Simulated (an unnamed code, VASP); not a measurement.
# Cross-check of ZrO2 between VASP and the unnamed code, part 2 of 3

One calculation is typed for both programs; each brings its own data sets. How far apart do they land? The structure shown is the end of the unnamed-code relaxation below.

VASP 6.6.1 and the unnamed code.

So far: The structure; the unnamed code: relaxation, PBEsol.

**3. VASP: single point, PBEsol, pair 1**

Level of this step: PBEsol; plane waves and PAW (Zr_sv, O) (VASP).

The same cell, functional, mesh and smearing now go to VASP, with its own data sets.

Lines of VASP's logs that name or quote its potential files are left out.

Input file INCAR:

```
SYSTEM = ZrO2
PREC = Accurate
ENCUT = 600
EDIFF = 1E-06
NELM = 120
ISMEAR = -1
SIGMA = 0.02
LREAL = .FALSE.
ALGO = Normal
GGA = PS
NBANDS = 60
LASPH = .TRUE.
LORBIT = 11
LWAVE = .FALSE.
LCHARG = .FALSE.
ISIF = 2
GGA_COMPAT = .FALSE.
EFERMI = MIDGAP
KPAR = 2
```

Input file POSCAR:

```
ZrO2
1.0
    5.1515650200      0.0000000000      0.0000000000
    0.0000000000      4.9492165800      0.0000000000
    0.0000000000      0.0000000000      5.1418647452
Zr O
4 8
Direct
    0.9677378657      0.7308791740      0.7540868570
    0.0322621343      0.2691208260      0.2540868570
    0.4677378657      0.2691208260      0.7540868570
    0.5322621343      0.7308791740      0.2540868570
    0.6294033718      0.9254094518      0.8881514403
    0.3705966282      0.0745905482      0.3881514403
    0.1294033718      0.0745905482      0.8881514403
    0.8705966282      0.9254094518      0.3881514403
    0.7627568720      0.4565836785      0.0017617027
    0.2372431280      0.5434163215      0.5017617027
    0.2627568720      0.5434163215      0.0017617027
    0.7372431280      0.4565836785      0.5017617027
```

Input file KPOINTS:

```
Automatic mesh
0
Gamma
5 6 6
0 0 0
```

Potentials, in the order of the species: Zr_sv and O (PBE family, release 64).

Started as:

```bash
> mpirun -np 2 vasp_std
```

Numbers of over 12 decimals in the logs are rounded to 6 here.

The log of the run:

```text
[banner, memory and clock lines left out]
running    2 mpi-ranks, on    1 nodes
 distrk:  each k-point on    1 cores,    2 groups
 distr:  one band on    1 cores,    1 groups

 POSCAR found type information on POSCAR ZrO
 POSCAR found :  2 types and      12 ions
|                                                                             |
|               ----> ADVICE to this user running VASP <----                  |
|                                                                             |
|     You enforced a specific xc type in the INCAR file but a different       |
|     [... a line on the potential file left out ...]
|     I HOPE YOU KNOW WHAT YOU ARE DOING!                                     |
|                                                                             |

 LDA part: xc-table for (Slater+PW92), standard interpolation
 POSCAR, INCAR and KPOINTS ok, starting setup
 FFT: planning ... GRIDC
 FFT: planning ... GRID_SOFT
 FFT: planning ... GRID
 WAVECAR not read
 entering main loop
       N       E                     dE             d eps       ncg     rms          rms(c)
DAV:   1     0.101278145106E+04    0.10128E+04   -0.58568E+04  5760   0.183E+03
DAV:   2    -0.530058862300E+02   -0.10658E+04   -0.10226E+04  6828   0.490E+02
DAV:   3    -0.135673242009E+03   -0.82667E+02   -0.82166E+02  7688   0.130E+02
DAV:   4    -0.141493320748E+03   -0.58201E+01   -0.58145E+01  9160   0.273E+01
DAV:   5    -0.141728909071E+03   -0.23559E+00   -0.23557E+00  7348   0.441E+00    0.562E+01
DAV:   6    -0.119950112377E+03    0.21779E+02   -0.10943E+02  7460   0.481E+01    0.244E+01
DAV:   7    -0.119980443654E+03   -0.30331E-01   -0.79842E+00  7960   0.114E+01    0.140E+01
DAV:   8    -0.119912160867E+03    0.68283E-01   -0.85111E-01  6680   0.457E+00    0.123E+00
DAV:   9    -0.119901560741E+03    0.10600E-01   -0.17805E-01  7208   0.165E+00    0.825E-01
DAV:  10    -0.119901282332E+03    0.27841E-03   -0.25625E-02  6960   0.896E-01    0.419E-01
DAV:  11    -0.119901685243E+03   -0.40291E-03   -0.21524E-03  7232   0.249E-01    0.559E-02
DAV:  12    -0.119901682843E+03    0.24000E-05   -0.48930E-04  6964   0.107E-01    0.775E-02
DAV:  13    -0.119901661731E+03    0.21112E-04   -0.23949E-04  6508   0.787E-02    0.347E-02
DAV:  14    -0.119901657079E+03    0.46518E-05   -0.29163E-05  6808   0.279E-02    0.347E-03
DAV:  15    -0.119901657703E+03   -0.62348E-06   -0.21408E-06  4408   0.773E-03
   1 F= -.11990166E+03 E0= -.11990166E+03  d E =0.000000E+00
```

Parts of OUTCAR (step 3):

```text
ion  position               nearest neighbor table
   1  0.968  0.731  0.754-   7 2.02   5 2.11  10 2.11   9 2.14   8 2.17  11 2.19  12 2.22   4 3.41
                             4 3.41   3 3.44   3 3.44   2 3.46   2 3.46   3 3.71   3 3.71   2 3.72
   2  0.032  0.269  0.254-   8 2.02   6 2.11   9 2.11  10 2.14   7 2.17  12 2.19  11 2.22   3 3.41
                             3 3.41   4 3.44   4 3.44   1 3.46   1 3.46   4 3.71   4 3.71   1 3.72
   3  0.468  0.269  0.754-   5 2.02   7 2.11  12 2.11  11 2.14   6 2.17   9 2.19  10 2.22   2 3.41
                             2 3.41   1 3.44   1 3.44   4 3.46   4 3.46   1 3.71   1 3.71   4 3.72
   4  0.532  0.731  0.254-   6 2.02   8 2.11  11 2.11  12 2.14   5 2.17  10 2.19   9 2.22   1 3.41
                             1 3.41   2 3.44   2 3.44   3 3.46   3 3.46   2 3.71   2 3.71   3 3.72
   5  0.629  0.925  0.888-   3 2.02   1 2.11   4 2.17
   6  0.371  0.075  0.388-   4 2.02   2 2.11   3 2.17
   7  0.129  0.075  0.888-   1 2.02   3 2.11   2 2.17
   8  0.871  0.925  0.388-   2 2.02   4 2.11   1 2.17
   9  0.763  0.457  0.002-   2 2.11   1 2.14   3 2.19   4 2.22
  10  0.237  0.543  0.502-   1 2.11   2 2.14   4 2.19   3 2.22
  11  0.263  0.543  0.002-   4 2.11   3 2.14   1 2.19   2 2.22
  12  0.737  0.457  0.502-   3 2.11   4 2.14   2 2.19   1 2.22

  LATTYP: Found a simple orthorhombic cell.
 ALAT       =     4.9492165800
 B/A-ratio  =     1.0389249818
 C/A-ratio  =     1.0408849435

 Subroutine GETGRP returns: Found  4 space group operations
 (whereof  1 operations were pure point group operations)

The static configuration has the point symmetry C_1 .
 The point group associated with its full space group is C_2v.

 Found     48 irreducible k-points:

   k-points           NKPTS =     48   k-points in BZ     NKDIM =     48   number of bands    NBANDS=     60

   dimension x,y,z NGX =    42 NGY =   40 NGZ =   42
   dimension x,y,z NGXF=    84 NGYF=   80 NGZF=   84

   ENCUT  =  600.0 eV  44.10 Ry    6.64 a.u.  10.29  9.88 10.27*2*pi/ulx,y,z

   NELECT =      96.0000    total number of electrons

 k-points in reciprocal lattice and weights: Automatic mesh
   0.00000000  0.00000000  0.00000000       0.006
   0.20000000  0.00000000  0.00000000       0.011
   0.40000000  0.00000000  0.00000000       0.011
   0.00000000  0.16666667  0.00000000       0.011
   0.20000000  0.16666667  0.00000000       0.022
   0.40000000  0.16666667  0.00000000       0.022
   0.00000000  0.33333333  0.00000000       0.011
   0.20000000  0.33333333  0.00000000       0.022
   0.40000000  0.33333333  0.00000000       0.022
[...]
0.20000000  0.50000000  0.50000000       0.011
   0.40000000  0.50000000  0.50000000       0.011

 average (electrostatic) potential at core
       1 -75.3099       2 -75.3099       3 -75.3099       4 -75.3099       5 -66.5357
       6 -66.5357       7 -66.5357       8 -66.5357       9 -67.0100      10 -67.0100
      11 -67.0100      12 -67.0100

 E-fermi :   8.5831

 k-point     1 :       0.0000    0.0000    0.0000
  band No.  band energies     occupation
    ...
     44       5.5965      2.00000
     45       5.7799      2.00000
     46       6.5046      2.00000
     47       6.6367      2.00000
     48       6.6740      2.00000
     49      10.9906      0.00000
     50      11.3306      0.00000
     51      11.3924      0.00000
     52      11.8119      0.00000
     53      11.8616      0.00000
    ...

 k-point     2 :       0.2000    0.0000    0.0000
  band No.  band energies     occupation
    ...
     44       5.6439      2.00000
     45       5.9260      2.00000
     46       6.2881      2.00000
     47       6.4291      2.00000
     48       6.4632      2.00000
     49      11.0682      0.00000
     50      11.3529      0.00000
     51      11.4777      0.00000
     52      11.7713      0.00000
     53      11.8707      0.00000
    ...

 k-point     3 :       0.4000    0.0000    0.0000
  band No.  band energies     occupation
    ...
     44       5.7644      2.00000
     45       5.8341      2.00000
     46       6.0631      2.00000
     47       6.2625      2.00000
     48       6.2930      2.00000
     49      11.2280      0.00000
     50      11.3470      0.00000
     51      11.6091      0.00000
     52      11.7066      0.00000
     53      11.8142      0.00000
    ...

  Total        8.2937807      7.8975880      0.2028171      0.0000000      0.0000000      0.0000000
  in kB      101.3600546     96.5180993      2.4786714      0.0000000      0.0000000      0.0000000
  external PRESSURE =      66.7856085 kB  Pullay stress =       0.0000000 kB

  energy-cutoff  :      600.00
  volume of cell :      131.10
      direct lattice vectors                 reciprocal lattice vectors
     5.151565020  0.000000000  0.000000000     0.194115768  0.000000000  0.000000000
     0.000000000  4.949216580  0.000000000     0.000000000  0.202052180  0.000000000
     0.000000000  0.000000000  5.141864745     0.000000000  0.000000000  0.194481973

 POSITION                                       TOTAL-FORCE (eV/Angst)
 -----------------------------------------------------------------------------------
      4.98536      3.61728      3.87741        -0.001547     -0.017643     -0.007355
      0.16620      1.33194      1.30648         0.001547      0.017643     -0.007355
      2.40958      1.33194      3.87741        -0.001547      0.017643     -0.007355
      2.74198      3.61728      1.30648         0.001547     -0.017643     -0.007355
      3.24241      4.58005      4.56675         0.005065     -0.021655      0.010622
      1.90915      0.36916      1.99582        -0.005065      0.021655      0.010622
      0.66663      0.36916      4.56675         0.005065      0.021655      0.010622
      4.48494      4.58005      1.99582        -0.005065     -0.021655      0.010622
      3.92939      2.25973      0.00906        -0.011573     -0.010083     -0.003268
      1.22217      2.68949      2.57999         0.011573      0.010083     -0.003268
      1.35361      2.68949      0.00906        -0.011573      0.010083     -0.003268
      3.79796      2.25973      2.57999         0.011573     -0.010083     -0.003268
 -----------------------------------------------------------------------------------
    total drift:                                0.000000      0.000000     -0.000199

  FREE ENERGIE OF THE ION-ELECTRON SYSTEM (eV)
  ---------------------------------------------------
  free  energy   TOTEN  =      -119.9016577026 eV

  energy  without entropy=     -119.9016577026  energy(sigma->0) =     -119.90165770

 total charge
# of ion       s       p       d       tot
------------------------------------------
    1        2.190   6.069   1.447   9.705
    2        2.190   6.069   1.447   9.705
    3        2.190   6.069   1.447   9.705
    4        2.190   6.069   1.447   9.705
    5        1.559   3.522   0.000   5.081
    6        1.559   3.522   0.000   5.081
    7        1.559   3.522   0.000   5.081
    8        1.559   3.522   0.000   5.081
    9        1.556   3.542   0.000   5.097
   10        1.556   3.542   0.000   5.097
   11        1.556   3.542   0.000   5.097
   12        1.556   3.542   0.000   5.097
--------------------------------------------------
tot         21.219  52.530   5.786  79.535

[... 3 further parts left out ...]
```

The run ends at a pressure of 6.68 GPa, with forces up to 0.025 eV/Å.

**4. Differences**

Known differences besides the potentials themselves: the unnamed code makes its cores anew for this functional, VASP keeps those of its PBE data sets; the unnamed code's pressure holds a Pulay correction, VASP's none. Total energies have different zeros and are not compared.

Both answers:

| quantity | unnamed code | VASP | difference |
| --- | --- | --- | --- |
| pressure (GPa) | 6.34 | 6.68 | -0.34 |
| gap on the k mesh (eV) | 3.831 | 3.818 | +0.013 |

The largest component of a force difference here is 22 meV/Å. A gap on the mesh is an upper bound, since the band edges may lie between its points.

**5. The unnamed code: relaxation, PBEsol**

This run makes the geometry at which the two programs are then compared. The cell compared in this pair holds 136.45 Å³, against 131.10 Å³ for the pair before.

The structure compared here is the end of the unnamed-code relaxation.

Input file input.yaml:

```yaml
crystal:
  lattice:
    - [5.30926599, 0.0, 0.0]
    - [0.0, 5.10072321, 0.0]
    - [0.0, 0.0, 5.04008694]
  atoms:
    - { symbol: Zr, position: [0.9687236, 0.7328301, 0.7526781] }
    - { symbol: Zr, position: [0.0312764, 0.2671699, 0.2526781] }
    - { symbol: Zr, position: [0.4687236, 0.2671699, 0.7526781] }
    - { symbol: Zr, position: [0.5312764, 0.7328301, 0.2526781] }
    - { symbol: O, position: [0.6328833, 0.9300573, 0.8914035] }
    - { symbol: O, position: [0.3671167, 0.0699427, 0.3914035] }
    - { symbol: O, position: [0.1328833, 0.0699427, 0.8914035] }
    - { symbol: O, position: [0.8671167, 0.9300573, 0.3914035] }
    - { symbol: O, position: [0.7681275, 0.4618931, 0.9999184] }
    - { symbol: O, position: [0.2318725, 0.5381069, 0.4999184] }
    - { symbol: O, position: [0.2681275, 0.5381069, 0.9999184] }
    - { symbol: O, position: [0.7318725, 0.4618931, 0.4999184] }
kpoints:
  mp_grid: { grid: [5, 6, 6] }
scf:
  occupations: { method: fermi_dirac, width: 0.02 }
hamiltonian:
  xc: pbesol
  pseudopotentials: { kind: paw, paw: { folder: soft_1 }, xc_functional: pbe }
basis:
  ecutwfc: 600
output:
  forces: true
  stress: true
  write_density: true
  write_potential: true
  elf: true
  volumetric_format: npy
relax:
  f_tol: 0.005
  max_steps: 70
  cell: { stress_tol: 0.02, p_target: 0, fix: [a, b, alpha, beta, gamma] }
```

Started as:

```bash
> dft run input.yaml --threads 4 --pin off --max-ram 10240MiB --backend cpu --events-out ev --progress --plain --runs-dir out
```

The log of the run:

```text
[...]
Crystal: 12 atoms, lattice volume = 136.491 Å³
Basis set: ecut = 600 eV, 4541 PW (Γ), exchange–correlation on 90×90×90 points (8 copies of the dense FFT grid, shifted against one another)
Bands: 60, of which v1, the nominal top of the filled ones, is band 48 counted from 1 (47 counted from 0)
Symmetry: 4 space group operations
[...]
k-points: 48 of 180 (time reversal used)
[...]
- { symbol: O, position: [0.634232, 0.932382, 0.893017] }
    - { symbol: O, position: [0.365768, 0.067618, 0.393017] }
    - { symbol: O, position: [0.134232, 0.067618, 0.893017] }
    - { symbol: O, position: [0.865768, 0.932382, 0.393017] }
    - { symbol: O, position: [0.771871, 0.464802, 0.999233] }
    - { symbol: O, position: [0.228129, 0.535198, 0.499233] }
    - { symbol: O, position: [0.271871, 0.535198, 0.999233] }
    - { symbol: O, position: [0.728129, 0.464802, 0.499233] }
[key lines of the parts left out:]
SCF converged after 6 iterations
Free energy (F): -21023.000296 eV
Fermi energy:    12.839775 eV
P = ⅓ Tr σ = -2.7973 GPa (-27.973 kbar)
```

Together with a second run for the bands (not shown), it took 2 min on 4 threads of Arm Neoverse V1, shared host.

For the pressure, step 4 gave 6.34; this run, with cell volume +4.1 %, gives -2.80.

**6. VASP: single point, PBEsol, pair 2**

The same cell, functional, mesh and smearing now go to VASP, with its own data sets.

INCAR is that of step 3.

Input file POSCAR:

```
ZrO2
1.0
    5.3092659900      0.0000000000      0.0000000000
    0.0000000000      5.1007232100      0.0000000000
    0.0000000000      0.0000000000      5.0384977582
Zr O
4 8
Direct
    0.9691827393      0.7338449406      0.7517506638
    0.0308172607      0.2661550594      0.2517506638
    0.4691827393      0.2661550594      0.7517506638
    0.5308172607      0.7338449406      0.2517506638
    0.6342317698      0.9323821817      0.8930167537
    0.3657682302      0.0676178183      0.3930167537
    0.1342317698      0.0676178183      0.8930167537
    0.8657682302      0.9323821817      0.3930167537
    0.7718712613      0.4648023951      0.9992325824
    0.2281287387      0.5351976049      0.4992325824
    0.2718712613      0.5351976049      0.9992325824
    0.7281287387      0.4648023951      0.4992325824
```

KPOINTS is that of step 3.

Started as:

```bash
> mpirun -np 2 vasp_std
```

The log of the run:

```text
[banner, memory and clock lines left out]
running    2 mpi-ranks, on    1 nodes
[...]
[... a notice as in an earlier step ...]

 LDA part: xc-table for (Slater+PW92), standard interpolation
 POSCAR, INCAR and KPOINTS ok, starting setup
[...]
entering main loop
       N       E                     dE             d eps       ncg     rms          rms(c)
DAV:   1     0.100649747723E+04    0.10065E+04   -0.58444E+04  5760   0.183E+03
DAV:   2    -0.535563508444E+02   -0.10601E+04   -0.10192E+04  6892   0.486E+02
DAV:   3    -0.136300261070E+03   -0.82744E+02   -0.82248E+02  7660   0.129E+02
DAV:   4    -0.141968345447E+03   -0.56681E+01   -0.56625E+01  9112   0.271E+01
[...]
DAV:  13    -0.120042790721E+03    0.23214E-04   -0.23674E-04  6560   0.747E-02    0.253E-02
DAV:  14    -0.120042788824E+03    0.18966E-05   -0.28282E-05  7108   0.256E-02    0.654E-03
DAV:  15    -0.120042789395E+03   -0.57102E-06   -0.13693E-06  4232   0.659E-03
   1 F= -.12004279E+03 E0= -.12004279E+03  d E =0.000000E+00
```

From OUTCAR (step 6):

```text
  Total       -3.3205707     -3.3374012      0.2039344      0.0000000      0.0000000      0.0000000
  in kB      -38.9902481    -39.1878722      2.3946045      0.0000000      0.0000000      0.0000000
  external PRESSURE =     -25.2611719 kB  Pullay stress =       0.0000000 kB

 POSITION                                       TOTAL-FORCE (eV/Angst)
 -----------------------------------------------------------------------------------
      5.14565      3.74314      3.78769         0.006109     -0.013662     -0.005455
      0.16362      1.35758      1.26845        -0.006109      0.013662     -0.005455
      2.49102      1.35758      3.78769         0.006109      0.013662     -0.005455
      2.81825      3.74314      1.26845        -0.006109     -0.013662     -0.005455
      3.36731      4.75582      4.49946         0.006272     -0.018186      0.004729
      1.94196      0.34490      1.98021        -0.006272      0.018186      0.004729
      0.71267      0.34490      4.49946         0.006272      0.018186      0.004729
      4.59659      4.75582      1.98021        -0.006272     -0.018186      0.004729
      4.09807      2.37083      5.03463        -0.015321     -0.006976      0.000726
      1.21120      2.72989      2.51538         0.015321      0.006976      0.000726
      1.44344      2.72989      5.03463        -0.015321      0.006976      0.000726
      3.86583      2.37083      2.51538         0.015321     -0.006976      0.000726
 -----------------------------------------------------------------------------------
    total drift:                                0.000000      0.000000     -0.000557

  FREE ENERGIE OF THE ION-ELECTRON SYSTEM (eV)
  ---------------------------------------------------
  free  energy   TOTEN  =      -120.0427893950 eV

  energy  without entropy=     -120.0427893950  energy(sigma->0) =     -120.04278940

[... 1 part as in an earlier step ...]

[... 2 further parts left out ...]
[key lines of the parts left out:]
E-fermi :   8.1403
```

The run ends at a pressure of -2.53 GPa, with forces up to 0.020 eV/Å.

**7. Differences**

Both answers:

| quantity | unnamed code | VASP | difference |
| --- | --- | --- | --- |
| pressure (GPa) | -2.80 | -2.53 | -0.27 |
| gap on the k mesh (eV) | 3.876 | 3.864 | +0.012 |

The largest component of a force difference here is 17 meV/Å. A gap on the mesh is an upper bound, since the band edges may lie between its points.

(Continued in part 3 of 3.)

[Lines on the potential files, build, host, timing and source positions are cut from VASP's logs without a mark.]

[Logs are printed without paths, hosts, clocks, repeated set-up lines and the standing remarks that a program may print on its own settings, such as how far it seeks lower states.]

[Hosts, paths, dates, database ids (printed as entryN), source tags and the programs' standing remarks are cut or masked in the printed files.]

[VASP runs that did not converge can be left out without a line of their own.]
